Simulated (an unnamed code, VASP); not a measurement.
# Sb (Antimony) in two plane-wave programs

One calculation is typed for both programs; each brings its own data sets. How far apart do they land? The structure shown comes from an earlier run, which isn't shown and may have moved the atoms alone.

Calculated with the unnamed code; plane waves, with VASP 6.6.1 beside it; LDA.

## Step 1: Starting point

Symmetry: R-3m, No. 166, trigonal system. Conventional cell: a = 4.287 Å, b = 4.287 Å, c = 11.167 Å, α = 90.00°, β = 90.00°, γ = 120.00°. Nearest to Sb lie 3 Sb at 2.91 Å.

## Step 2: unnamed code: elastic constants, LDA

The unnamed code runs on its default PAW (the set named soft_2) files.

Elastic constants are differences of stresses under small strains, so they test the stress and the mesh.

input.yaml reads:

```yaml
crystal:
  lattice:
    - [2.1434099587, 1.2374983167, 3.7222893165]
    - [-2.1434099587, 1.2374983167, 3.7222893165]
    - [0.0, -2.4749966333, 3.7222893165]
  atoms:
    - { symbol: Sb, position: [0.2346218864, 0.2346218864, 0.2346218864] }
    - { symbol: Sb, position: [0.7653781136, 0.7653781136, 0.7653781136] }
kpoints:
  mp_grid: { grid: [12, 12, 12] }
hamiltonian:
  xc: lda
scf:
  occupations: { method: gaussian, width: 0.1 }
output:
  forces: true
  stress: true
  eigenvalues: true
elastic:
  mode: relaxed_ion
  stencil: two_point
```

The run is started by

```console
$ dft run input.yaml --threads 4 --pin off --max-ram 8192MiB --backend cpu --events-out ev --progress --plain --runs-dir out
```

Numbers of over 12 decimals in the logs are rounded to 6 here.

The program printed:

```text
Engine: dft, aarch64-unknown-linux-gnu
Pseudopotentials: kind: paw
Pseudopotential: Sb, paw, valence charge 15, recommended cutoff 420 eV (normal), Sb.paw
Functional definition: SPW92
  exchange = slater_x
  correlation = pw_c
Crystal: 2 atoms, lattice volume = 59.239 Å³
Basis set: ecut = 420 eV, 1159 PW (Γ)
Bands: 19, of which v1, the nominal top of the filled ones, is band 15 counted from 1 (14 counted from 0)
Symmetry: 12 space group operations
Space group: R-3m (ITA 166), of the structure as read, at distance tolerance 3.9e-5 Å
k-points: 189 of 1728
Non-local potential: Sb, projectors of the file, l = 0: 2, l = 1: 2, l = 2: 2, l = 3: 2
PAW form: soft (Blöchl's): semilocal exchange-correlation on the pseudo side does not see the compensation charge
PAW frozen core: Sb, regenerated for the run's functional, and the local potential with it (the file was generated under x = pbe(κ = 0.804, μ = 0.219515), c = pbe(β = 0.066725))
PAW one-centre angular grid: Sb, 590 points (default); XC on 64 Gauss nodes
Initial density: superposition of atomic densities (neutral atoms: chi_scale 0, normalization atom), corrected by the library's trained network
Initial wavefunctions: pseudopotential atomic-orbital guess
Functional: x = slater, c = lda
SCF iter   1: F=—  HF=-12671.644507 eV  |F-HF|=—  |Δ(HF+E_count)|=         —  Δρ=6.43e-3  dr2=1.03e-2  ethr=1.77e-3  ⟨swp⟩=6.0  Hψ=18381  notcnv=0
preconditioner: auto → none  [insulator: Δε(μ)=0.152 eV  Ē_g=8.757 eV  σ=0.100 eV  W_gap=0.70  n_scr=14 (ndim 8)  ℏωp=15.3 eV  f_vac=0.002  D(μ)=0.13/eV (n_scr^D=0)  ε∞_Penn≈4.0]
SCF iter   2: F=—  HF=-12671.639027 eV  |F-HF|=—  |Δ(HF+E_count)|=   5.48e-3  Δρ=2.86e-3  dr2=1.94e-3  ethr=3.45e-5  ⟨swp⟩=1.9  Hψ=6064  notcnv=0
SCF iter   3: F=—  HF=-12671.638489 eV  |F-HF|=—  |Δ(HF+E_count)|=   5.38e-4  Δρ=5.98e-4  dr2=3.30e-4  ethr=6.46e-6  ⟨swp⟩=2.0  Hψ=6344  notcnv=0
SCF iter   4: F=—  HF=-12671.638359 eV  |F-HF|=—  |Δ(HF+E_count)|=   1.30e-4  Δρ=1.03e-4  dr2=5.54e-6  ethr=1.10e-6  ⟨swp⟩=2.0  Hψ=6428  notcnv=0
SCF iter   5: F=—  HF=-12671.638356 eV  |F-HF|=—  |Δ(HF+E_count)|=   3.27e-6  Δρ=8.25e-5  dr2=2.40e-6  ethr=1.85e-8  ⟨swp⟩=2.0  Hψ=6436  notcnv=0
SCF iter   6: F=—  HF=-12671.638355 eV  |F-HF|=—  |Δ(HF+E_count)|=   1.16e-6  Δρ=1.17e-5  dr2=4.47e-8  ethr=8.00e-9  ⟨swp⟩=2.0  Hψ=6426  notcnv=0
SCF iter   7: F=—  HF=-12671.638355 eV  |F-HF|=—  |Δ(HF+E_count)|=   2.29e-8  Δρ=1.73e-6  dr2=9.47e-10  ethr=1.49e-10  ⟨swp⟩=2.0  Hψ=5980  notcnv=0
SCF iter   8: F=—  HF=-12671.638355 eV  |F-HF|=—  |Δ(HF+E_count)|=  3.15e-10  Δρ=2.25e-7  dr2=1.27e-11  ethr=3.16e-12  ⟨swp⟩=2.0  Hψ=6270  notcnv=0
SCF iter   9: F=—  HF=-12671.638355 eV  |F-HF|=—  |Δ(HF+E_count)|=  1.09e-11  Δρ=2.59e-8  dr2=3.25e-13  ethr=4.24e-14 (applied; sched 1.00e-12)  ⟨swp⟩=2.0  Hψ=6152  notcnv=0
SCF iter  10: F=-12671.638355 eV  HF=-12671.638355 eV  |F-HF|=0.00e0  |Δ(HF+E_count)|=    0.00e0  Δρ=2.99e-9  dr2=3.18e-15  ethr=1.00e-12  ⟨swp⟩=5.0  Hψ=12679  notcnv=0
SCF 1 converged in 10 iterations: F = -12671.638355 eV  dr2 = 3.18e-15
  greatest PAW one-centre occupation: 0.998 electrons in one spin orbital (limit 2), on the Sb atom at site 1 (counted from 0), in its partial waves of l = 2
relax step   1: F+E_penalty+E_count = -12671.63835458 eV  Δ(F+E_penalty+E_count) = +0.000e0 eV  max|allowed force component| = 2.757e-2 eV/Å  Δτ_max = 0.0000 Å  (10 SCF iters, accepted)
[...]
relax step   1: F+E_penalty+E_count = -12671.63839059 eV  Δ(F+E_penalty+E_count) = +0.000e0 eV  max|allowed force component| = 8.205e-3 eV/Å  Δτ_max = 0.0000 Å  (9 SCF iters, accepted)
[...]
relax step   2: F+E_penalty+E_count = -12671.63840544 eV  Δ(F+E_penalty+E_count) = -1.486e-5 eV  max|allowed force component| = 4.365e-5 eV/Å  Δτ_max = 0.0018 Å  (7 SCF iters, accepted)
iter 1 solved again at ethr=1.00e-12 eV; its pass at ethr=3.10e-3 eV (dr2=2.66e-14 eV) is discarded
SCF iter   1: F=—  HF=-12671.638405 eV  |F-HF|=—  |Δ(HF+E_count)|=         —  Δρ=7.11e-9  dr2=2.46e-14  ethr=1.00e-12  ⟨swp⟩=1.9  Hψ=50544  notcnv=0
iter 2 did not close the SCF: its close was put off for the readings that it lacked (scf_convergence_deferred on its scf_iter line)
SCF iter   2: F=-12671.638405 eV  HF=-12671.638405 eV  |F-HF|=1.82e-12  |Δ(HF+E_count)|=  7.28e-12  Δρ=3.35e-9  dr2=3.39e-15  ethr=3.33e-16 (applied; sched 1.00e-12)  ⟨swp⟩=2.2  Hψ=12488  notcnv=0
iter 3 did not close the SCF: its close was put off for the readings that it lacked (scf_convergence_deferred on its scf_iter line)
SCF iter   3: F=-12671.638405 eV  HF=-12671.638405 eV  |F-HF|=3.64e-12  |Δ(HF+E_count)|=  1.82e-12  Δρ=1.03e-9  dr2=3.89e-16  ethr=3.33e-16 (applied; sched 1.00e-12)  ⟨swp⟩=1.0  Hψ=9044  notcnv=0
iter 4 did not close the SCF: its close was put off for the readings that it lacked (scf_convergence_deferred on its scf_iter line)
SCF iter   4: F=-12671.638405 eV  HF=-12671.638405 eV  |F-HF|=7.28e-12  |Δ(HF+E_count)|=  1.82e-12  Δρ=1.23e-10  dr2=2.39e-18  ethr=3.33e-16 (applied; sched 1.00e-12)  ⟨swp⟩=1.0  Hψ=9044  notcnv=0
iter 5 did not close the SCF: its close was put off for the readings that it lacked (scf_convergence_deferred on its scf_iter line)
SCF iter   5: F=-12671.638405 eV  HF=-12671.638405 eV  |F-HF|=1.82e-12  |Δ(HF+E_count)|=    0.00e0  Δρ=1.85e-11  dr2=1.33e-19  ethr=3.33e-16 (applied; sched 1.00e-12)  ⟨swp⟩=1.0  Hψ=9044  notcnv=0
SCF iter   6: F=-12671.638405 eV  HF=-12671.638405 eV  |F-HF|=7.28e-12  |Δ(HF+E_count)|=  5.46e-12  Δρ=6.39e-12  dr2=3.82e-20  ethr=1.00e-12  ⟨swp⟩=1.0  Hψ=19996  notcnv=0
SCF 30 converged in 6 iterations: F = -12671.638405 eV  dr2 = 3.82e-20
SCF converged after 13 iterations
Free energy (F): -12671.638434 eV
Harris-Foulkes:  -12671.638434 eV  (|F-HF|=3.64e-12)
Internal energy: -12671.637771 eV  (E = F + TS)
E sigma→0 (E₀):  -12671.638103 eV
Entropy (-TS):   -0.000663 eV (-0.331 meV/atom)
Fermi energy:    10.019758 eV
--- Per-component energies (eV) ---
  E_band       = -338.141393
  E_kinetic    = 417.294633
  E_local      = -3170.196333  (includes V_loc(G=0)·N_el)
  E_nonlocal   = 732.646339
  E_hartree    = 1433.793989
  E_xc         = -276.260798
  E_vxc        = -195.318353  (∫ρ·V_xc dr)
  E_paw        = -8852.980579  (= ΣΔE_a)
  E_vpaw       = -990.155653  (= ΣTr[D̂ρ^β])
  E_aug_tail   = -0.000004  (compensation charges beyond the density's cutoff)
  E_ewald      = -2957.052665
  E_core_change = 1.117647  (= ΣΔE_core)
  E_smearing   = -0.000663  (= −TS)
  E_closure    = 0.000000  (closes the sum)
  Σ components = -12671.638434   (vs F -12671.638434, Δ=0.00e0)
--- Forces (eV/Å), atoms counted from 1 ---
  atom   1  Sb     0.00000000     0.00000000    -0.00000130
  atom   2  Sb     0.00000000    -0.00000000     0.00000130
  max |Σ_I F_I| component: 1.85e-17 eV/Å
--- Stress (GPa, compression-positive) ---
       -0.288249       0.000000       0.000000
        0.000000      -0.288249      -0.000000
        0.000000      -0.000000      -0.912708
  P = ⅓ Tr σ = -0.4964 GPa (-4.964 kbar)
--- Band table (eV; the first three rows and the last of 189) ---
  k-point 0: bands = [... 11 lower, 5.1640, 7.9384, 8.2480, 8.2480, 12.2673, 12.7946, 12.7946, 15.1945]
  k-point 1: bands = [... 11 lower, 4.8095, 7.9765, 8.2332, 8.3803, 12.2114, 12.5650, 12.5874, 14.8270]
  k-point 2: bands = [... 11 lower, 3.9755, 8.0029, 8.2004, 8.6836, 11.8914, 12.0314, 12.0664, 14.6420]
  k-point 188: bands = [... 11 lower, 0.8351, 8.7892, 8.7892, 9.5928, 10.1014, 10.1014, 11.0799, 17.1919]
--- Elastic constants: 3 strain directions × 2 members + reference (group order 12) ---
  dense FFT box of the reference and of every strained cell: 30×30×30
  strains applied: 11, 33, 23; error gains: componentwise 1.00 (the most a stress slope's error grows in a printed constant), spectral 1.41 (1 for all six strains in a standard setting)
  reference relaxed by the batch: 5 steps; max|allowed force component| 2.76e-2 eV/Å at the deck's positions, 1.30e-6 at the last accepted step, 1.30e-6 by the solve of record
  largest displacement 2.9e-3 Å; the constants are those of the deck's cell at these positions:
  atoms:
    - { symbol: Sb, position: [0.234881, 0.234881, 0.234881] }
    - { symbol: Sb, position: [0.765119, 0.765119, 0.765119] }
  C = ∂σ_k/∂η_j (tension-positive GPa; Voigt order 11 22 33 23 13 12):
       102.530     26.798     26.648    -24.056      0.000      0.000
        26.798    102.530     26.648     24.056      0.000      0.000
        26.028     26.028     49.905     -0.000      0.000      0.000
       -24.046     24.046     -0.000     41.437      0.000      0.000
         0.000     -0.000      0.000     -0.000     41.437    -24.046
        -0.000      0.000     -0.000      0.000    -24.056     37.866
  reference stress σ⁰ (GPa):      0.288      0.288      0.913      0.000     -0.000     -0.000
  C* (energy form; C + prestress term) asymmetry max|C*_kj − C*_jk| = 9.956e-3 GPa — a small one proves nothing (zero by symmetry where the batch's group is 432, −43m or m−3m); a large one is finite-difference/SCF noise where every solve meets its electron count
  moduli (Voigt/Reuss/Hill, GPa): K = 45.99/40.93/43.46   G = 35.85/23.30/29.57   E = 72.32   ν = 0.223
  mechanically stable: yes (min eigenvalue of sym C = 15.53 GPa)
  strain η (Voigt 11):  stress-route row diagonal C_11 = 102.53 GPa, energy-path curvature d²(F+E_count+ΔE)/dδ²/Ω₀ = 102.56 GPa
         δ    σ_11 (GPa)             F (eV)   n_scf  n_hpsi   n_pw
    -2.000e-3       0.0832      -12671.6385736       6  117448   1171   relax 4 steps, max|allowed force component| 1.17e-5 eV/Å
     2.000e-3       0.4933      -12671.6381479       6  117547   1175   relax 3 steps, max|allowed force component| 1.32e-6 eV/Å
  strain η (Voigt 33):  stress-route row diagonal C_33 = 49.90 GPa, energy-path curvature d²(F+E_count+ΔE)/dδ²/Ω₀ = 49.90 GPa
         δ    σ_33 (GPa)             F (eV)   n_scf  n_hpsi   n_pw
    -2.000e-3       0.8118      -12671.6390732       6   46939   1169   relax 2 steps, max|allowed force component| 3.10e-5 eV/Å
     2.000e-3       1.0115      -12671.6377251       6   46543   1175   relax 3 steps, max|allowed force component| 3.06e-7 eV/Å
  strain η (Voigt 23):  stress-route row diagonal C_44 = 41.44 GPa, energy-path curvature d²(F+E_count+ΔE)/dδ²/Ω₀ = 41.14 GPa
         δ    σ_23 (GPa)             F (eV)   n_scf  n_hpsi   n_pw
    -2.000e-3      -0.0833      -12671.6384055       6  117413   1171   relax 4 steps, max|allowed force component| 1.06e-6 eV/Å
     2.000e-3       0.0825      -12671.6384054       6  117776   1172   relax 2 steps, max|allowed force component| 4.37e-5 eV/Å
```

Wall time 2.3 min (4 threads of Arm Neoverse V2, shared host); peak memory 0.74 GiB.

In the SCF lines HF is the Harris–Foulkes energy and dr2 the Hartree energy of the density residual, in eV; the loop may stop once dr2 is under the threshold and the program's other checks hold. Hψ counts applications of the Hamiltonian.

(Continued in part 2 of 2.)

[Lines on the potential files, build, host, timing and source positions are cut from VASP's logs without a mark.]

[Logs are printed without paths, hosts, clocks, repeated set-up lines and the standing remarks that a program may print on its own settings, such as how far it seeks lower states.]

[Hosts, paths, dates, database ids (printed as entryN), source tags and the programs' standing remarks are cut or masked in the printed files.]

[VASP runs that did not converge can be left out without a line of their own.]
